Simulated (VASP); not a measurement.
# PbSe (Clausthalite): the relaxed cell at several levels

How close do the usual functionals, with and without dispersion, come to the cell of PbSe (Clausthalite)? The levels: LDA, PBE, r2SCAN + rVV10, optB86b-vdW, SCAN and revPBE + D3(BJ). LASPH is on for some levels and off for others; the table marks which. The start is a cell from a database of measured crystal structures.

Program: VASP 6.6.1. Level of theory: LDA; plane waves and PAW (Pb_d, Se), in the first sound run; inputs show where later runs differ. Results are calculated unless marked as measured.

## Step 1: The structure

Before any relaxation, the start is as follows. Symmetry: Fm-3m, No. 225, cubic system. The conventional cell has a = 6.121 Å, b = 6.121 Å, c = 6.121 Å, α = 90.00°, β = 90.00°, γ = 90.00°. Nearest to Pb lie 6 Se at 3.06 Å. Se has 6 Pb at 3.06 Å nearest. Farther neighbours and most contacts between anions are not listed.

Structure file:

```cif
data_structure
_symmetry_space_group_name_H-M 'P 1'
_symmetry_Int_Tables_number 1
_cell_length_a 4.3284
_cell_length_b 4.3284
_cell_length_c 4.3284
_cell_angle_alpha 60.000
_cell_angle_beta 60.000
_cell_angle_gamma 60.000
_cell_volume 57.34
loop_
_atom_site_label
_atom_site_type_symbol
_atom_site_fract_x
_atom_site_fract_y
_atom_site_fract_z
_atom_site_occupancy
Pb1 Pb 0.00000 0.00000 0.00000 1
Se2 Se 0.50000 0.50000 0.50000 1
```

## Step 2: Relaxation with LDA

The start need not lie at this functional's minimum. ISIF = 3 frees volume, shape and positions, and EDIFFG sets the threshold on forces and stress at which the search stops. LDA, the lowest rung, knows the local density alone.

INCAR

```
SYSTEM = PbSe
PREC = Accurate
ENCUT = 520
EDIFF = 1E-06
NELM = 100
ISMEAR = -1
SIGMA = 0.05
LREAL = .FALSE.
ALGO = Normal
GGA = CA
NBANDS = 16
LORBIT = 11
LWAVE = .FALSE.
LCHARG = .FALSE.
KPAR = 2
IBRION = 2
NSW = 60
ISIF = 3
EDIFFG = -0.01
```

POSCAR

```
PbSe
1.0
    0.0000000000      3.0606500000      3.0606500000
    3.0606500000      0.0000000000      3.0606500000
    3.0606500000      3.0606500000      0.0000000000
Pb Se
1 1
Direct
    0.0000000000      0.0000000000      0.0000000000
    0.5000000000      0.5000000000      0.5000000000
```

KPOINTS

```
Automatic mesh
0
Gamma
6 6 6
0 0 0
```

Potentials, in the order of the species: Pb_d and Se (PBE family, release 64).

Started as:

```sh
mpirun -np 2 vasp_std
```

The log of the run:

```text
[banner, memory and clock lines left out]
running    2 mpi-ranks, on    1 nodes
 distrk:  each k-point on    1 cores,    2 groups
 distr:  one band on    1 cores,    1 groups

 POSCAR found type information on POSCAR PbSe
 POSCAR found :  2 types and       2 ions
|                                                                             |
|               ----> ADVICE to this user running VASP <----                  |
|                                                                             |
|     You enforced a specific xc type in the INCAR file but a different       |
|     [... a line on the potential file left out ...]
|     I HOPE YOU KNOW WHAT YOU ARE DOING!                                     |
|                                                                             |

 LDA part: xc-table for (Slater(with rela. corr.)+CA(PZ))
 , standard interpolation
 POSCAR, INCAR and KPOINTS ok, starting setup
 FFT: planning ... GRIDC
 FFT: planning ... GRID_SOFT
 FFT: planning ... GRID
 WAVECAR not read
 entering main loop
       N       E                     dE             d eps       ncg     rms          rms(c)
DAV:   1     0.149106780966E+03    0.14911E+03   -0.96801E+03   512   0.128E+03
DAV:   2     0.707414627416E+00   -0.14840E+03   -0.14415E+03   552   0.327E+02
DAV:   3    -0.958239278282E+01   -0.10290E+02   -0.10250E+02   672   0.856E+01
DAV:   4    -0.980193594049E+01   -0.21954E+00   -0.21949E+00   648   0.150E+01
DAV:   5    -0.981061386391E+01   -0.86779E-02   -0.86778E-02   744   0.269E+00    0.261E+00
DAV:   6    -0.950613225712E+01    0.30448E+00   -0.84158E-01   792   0.810E+00    0.142E+00
DAV:   7    -0.949822608736E+01    0.79062E-02   -0.99711E-02   640   0.203E+00    0.775E-01
DAV:   8    -0.949728342694E+01    0.94266E-03   -0.91572E-03   648   0.900E-01    0.121E-01
DAV:   9    -0.949692581190E+01    0.35762E-03   -0.21514E-03   784   0.374E-01    0.418E-02
DAV:  10    -0.949693604732E+01   -0.10235E-04   -0.11804E-04   656   0.102E-01    0.106E-02
DAV:  11    -0.949693680504E+01   -0.75772E-06   -0.65377E-06   696   0.175E-02
   1 F= -.94969368E+01 E0= -.94961119E+01  d E =-.949694E+01
 curvature:   0.00 expect dE= 0.000E+00 dE for cont linesearch  0.000E+00
 trial: gam= 0.00000 g(F)=  0.487E-60 g(S)=  0.386E-01 ort = 0.000E+00 (trialstep = 0.100E+01)
 search vector abs. value=  0.386E-01
 bond charge predicted
       N       E                     dE             d eps       ncg     rms          rms(c)
DAV:   1    -0.100595396445E+02   -0.56260E+00   -0.15483E+01   632   0.623E+01    0.404E+00
DAV:   2    -0.957859585319E+01    0.48094E+00   -0.95866E-01   664   0.182E+01    0.140E+00
DAV:   3    -0.950865803057E+01    0.69938E-01   -0.30489E-01   664   0.900E+00    0.266E-01
DAV:   4    -0.950939211136E+01   -0.73408E-03   -0.79277E-03   528   0.815E-01    0.860E-02
DAV:   5    -0.950945093263E+01   -0.58821E-04   -0.50508E-04   728   0.281E-01    0.400E-02
DAV:   6    -0.950945598897E+01   -0.50563E-05   -0.80104E-05   696   0.641E-02    0.804E-03
DAV:   7    -0.950945385080E+01    0.21382E-05   -0.48886E-06   624   0.178E-02    0.375E-03
DAV:   8    -0.950945378583E+01    0.64970E-07   -0.24484E-06   568   0.159E-02
   2 F= -.95094538E+01 E0= -.95081799E+01  d E =-.125170E-01
 trial-energy change:   -0.012517  1 .order   -0.012040   -0.038649    0.014569
 step:   0.7367(harm=  0.7262)  dis= 0.00000  next Energy=    -9.511363 (dE=-0.144E-01)
 bond charge predicted
       N       E                     dE             d eps       ncg     rms          rms(c)
DAV:   1    -0.954892038296E+01   -0.39467E-01   -0.11325E+00   632   0.183E+01    0.104E+00
DAV:   2    -0.951647519476E+01    0.32445E-01   -0.65430E-02   656   0.440E+00    0.372E-01
DAV:   3    -0.951132335219E+01    0.51518E-02   -0.22032E-02   656   0.241E+00    0.651E-02
DAV:   4    -0.951135645493E+01   -0.33103E-04   -0.54493E-04   544   0.231E-01    0.237E-02
DAV:   5    -0.951135894955E+01   -0.24946E-05   -0.86415E-05   688   0.132E-01    0.113E-02
DAV:   6    -0.951135666177E+01    0.22878E-05   -0.10106E-05   568   0.545E-02    0.215E-03
DAV:   7    -0.951135652339E+01    0.13838E-06   -0.59295E-07   376   0.814E-03
   3 F= -.95113565E+01 E0= -.95100943E+01  d E =-.144197E-01
 curvature:  -0.36 expect dE=-0.114E-05 dE for cont linesearch -0.114E-05
 trial: gam=-0.00894 g(F)=  0.478E-60 g(S)=  0.315E-05 ort = 0.349E-03 (trialstep = 0.947E+00)
 search vector abs. value=  0.356E-09
 reached required accuracy - stopping structural energy minimisation
```

Elapsed: 13 s, on 2 MPI ranks of Intel Xeon Platinum 8488C (Sapphire Rapids), shared host; peak memory 0.31 GiB; 25 s of CPU time.

Lines that name or quote the potential files are left out of all logs, and their timing lines are given in words.

From OUTCAR (step 2):

```text
ion  position               nearest neighbor table
   1  0.000  0.000  0.000-   2 3.06   2 3.06   2 3.06   2 3.06   2 3.06   2 3.06
   2  0.500  0.500  0.500-   1 3.06   1 3.06   1 3.06   1 3.06   1 3.06   1 3.06

  LATTYP: Found a face centered cubic cell.
 ALAT       =     6.1213000000

 Subroutine GETGRP returns: Found 48 space group operations
 (whereof 48 operations were pure point group operations)

The static configuration has the point symmetry O_h .

 Found     16 irreducible k-points:

   k-points           NKPTS =     16   k-points in BZ     NKDIM =     16   number of bands    NBANDS=     16

   dimension x,y,z NGX =    32 NGY =   32 NGZ =   32
   dimension x,y,z NGXF=    64 NGYF=   64 NGZF=   64

   ENCUT  =  520.0 eV  38.22 Ry    6.18 a.u.   8.05  8.05  8.05*2*pi/ulx,y,z

   NELECT =      20.0000    total number of electrons

 k-points in reciprocal lattice and weights: Automatic mesh
   0.00000000  0.00000000  0.00000000       0.005
   0.16666667  0.00000000  0.00000000       0.037
   0.33333333  0.00000000  0.00000000       0.037
   0.50000000  0.00000000  0.00000000       0.019
   0.16666667  0.16666667  0.00000000       0.028
   0.33333333  0.16666667  0.00000000       0.111
   0.50000000  0.16666667  0.00000000       0.111
  -0.33333333  0.16666667  0.00000000       0.111
  -0.16666667  0.16666667  0.00000000       0.056
[...]
-0.33333333  0.33333333  0.16666667       0.111
  -0.33333333  0.50000000  0.16666667       0.056

 average (electrostatic) potential at core
       1 -91.8418       2 -52.5154

 E-fermi :   5.3014

 k-point     1 :       0.0000    0.0000    0.0000
  band No.  band energies     occupation
    ...
      6      -8.7123      2.00000
      7      -1.0723      2.00000
      8       3.1956      2.00000
      9       3.1956      2.00000
     10       3.1956      2.00000
     11       9.9415      0.00000
     12       9.9415      0.00000
     13       9.9415      0.00000
     14      11.6479      0.00000
     15      11.6479      0.00000
    ...

 k-point     2 :       0.1667    0.0000    0.0000
  band No.  band energies     occupation
    ...
      6      -8.4881      2.00000
      7      -1.8140      2.00000
      8       3.2762      2.00000
      9       3.2762      2.00000
     10       3.7070      2.00000
     11       8.2956      0.00000
     12       8.8328      0.00000
     13       8.8328      0.00000
     14      11.4120      0.00000
     15      12.2466      0.00000
    ...

 k-point     3 :       0.3333    0.0000    0.0000
  band No.  band energies     occupation
    ...
      6      -7.9244      2.00000
      7      -3.1497      2.00000
      8       3.4953      2.00000
      9       3.4953      2.00000
     10       4.5091      2.00000
     11       6.4740      0.00000
     12       7.3854      0.00000
     13       7.3854      0.00000
     14      12.2076      0.00000
     15      13.7354      0.00000
    ...

  Total       -0.0065929     -0.0065929     -0.0065929     -0.0000000     -0.0000000      0.0000000
  in kB       -0.1915794     -0.1915794     -0.1915794     -0.0000000     -0.0000000      0.0000000
  external PRESSURE =      -0.1915794 kB  Pullay stress =       0.0000000 kB

  energy-cutoff  :      520.00
  volume of cell :       55.14
      direct lattice vectors                 reciprocal lattice vectors
    -0.000000000  3.020903789  3.020903789    -0.165513381  0.165513381  0.165513381
     3.020903789 -0.000000000  3.020903789     0.165513381 -0.165513381  0.165513381
     3.020903789  3.020903789  0.000000000     0.165513381  0.165513381 -0.165513381

 POSITION                                       TOTAL-FORCE (eV/Angst)
 -----------------------------------------------------------------------------------
      0.00000      0.00000      0.00000        -0.000000     -0.000000     -0.000000
      3.02090      3.02090      3.02090         0.000000      0.000000      0.000000
 -----------------------------------------------------------------------------------
    total drift:                                0.000000     -0.000000     -0.000000

  FREE ENERGIE OF THE ION-ELECTRON SYSTEM (eV)
  ---------------------------------------------------
  free  energy   TOTEN  =        -9.5113565234 eV

  energy  without entropy=       -9.5088320322  energy(sigma->0) =       -9.51009428

 reached required accuracy - stopping structural energy minimisation

 total charge
# of ion       s       p       d       tot
------------------------------------------
    1        1.454   0.578   9.842  11.874
    2        1.478   2.314   0.021   3.813
--------------------------------------------------
tot          2.932   2.892   9.863  15.687

[... 3 further parts left out ...]
```

CONTCAR:

```
PbSe
   1.00000000000000
    -0.0000000000000000    3.0209037887599210    3.0209037887599210
     3.0209037887599210   -0.0000000000000000    3.0209037887599210
     3.0209037887599210    3.0209037887599210    0.0000000000000000
  Pb              Se
     1     1
Direct
     0.0000000000000000    0.0000000000000000    0.0000000000000000
     0.5000000000000000    0.5000000000000000    0.5000000000000000
```

The gap is read on the k-mesh alone, so it is an upper bound where the band edges lie off the mesh. The gap is under twice the smearing width, so the edge states are partly filled and the run can't tell a small gap from a semimetal. The PAW data sets were made with PBE, though LDA sets exist; this is a small mismatch. The run keeps the 48 symmetry operations of its start, so it cannot find a distortion of lower symmetry.

Relaxation path:

| step | energy less that of the first step (eV) | largest force (eV/Å) | pressure (GPa) | volume (Å³) |
| --- | --- | --- | --- | --- |
| 1 | 0.0000 | 0.0000 | -2.04 | 57.34 |
| 2 | -0.0125 | 0.0000 | 0.81 | 54.36 |
| 3 | -0.0144 | 0.0000 | -0.02 | 55.14 |

| conventional cell, symmetrised | before | after | change |
| --- | --- | --- | --- |
| a (Å) | 6.121 | 6.042 | -1.3 % |
| b (Å) | 6.121 | 6.042 | -1.3 % |
| c (Å) | 6.121 | 6.042 | -1.3 % |
| volume (Å³/atom) | 28.67 | 27.57 | -3.8 % |

Final coordinates:

```xyz
2
Lattice="0.0000 3.0209 3.0209 3.0209 0.0000 3.0209 3.0209 3.0209 0.0000" Properties=species:S:1:pos:R:3 pbc="T T T"
Pb    0.0000    0.0000    0.0000
Se    3.0209    3.0209    3.0209
```

Numbers from this step:

- electrons: 20
- bands: 16
- irreducible k-points: 16
- symmetry operations: 48
- free energy (TOTEN): -9.511 eV
- energy at zero smearing: -9.510 eV
- Fermi energy: 5.301 eV
- pressure: -0.01916 GPa
- metallic: no
- valence top at k: 0.5, 0, 0
- conduction bottom at k: 0.5, 0, 0
- least direct gap at k: 0.5, 0, 0
- SCF cycles over all ionic steps: 26
- gap on the k-mesh: 0.03060 eV
- least direct gap on the k-mesh: 0.03060 eV

It ends with forces that vanish by symmetry and a pressure of -0.02 GPa. The volume lies -3.8 % from that of the database's start, which holds the thermal and zero-point expansion of its experiment. LDA is known to overbind. The conventional cell has a = 6.042 Å.

(Continued in part 2 of 3.)

[Lines on the potential files, build, host, timing and source positions are cut from VASP's logs without a mark.]

[Logs are printed without paths, hosts, clocks, repeated set-up lines and the standing remarks that a program may print on its own settings, such as how far it seeks lower states.]

[Hosts, paths, dates, database ids (printed as entryN), source tags and the programs' standing remarks are cut or masked in the printed files.]

[A measured line is paired with the nearest computed mode of its activity, which favours agreement.]

[In band tables of VASP the shares of atoms and orbitals are scaled to a sum of 1 inside the atoms' spheres.]
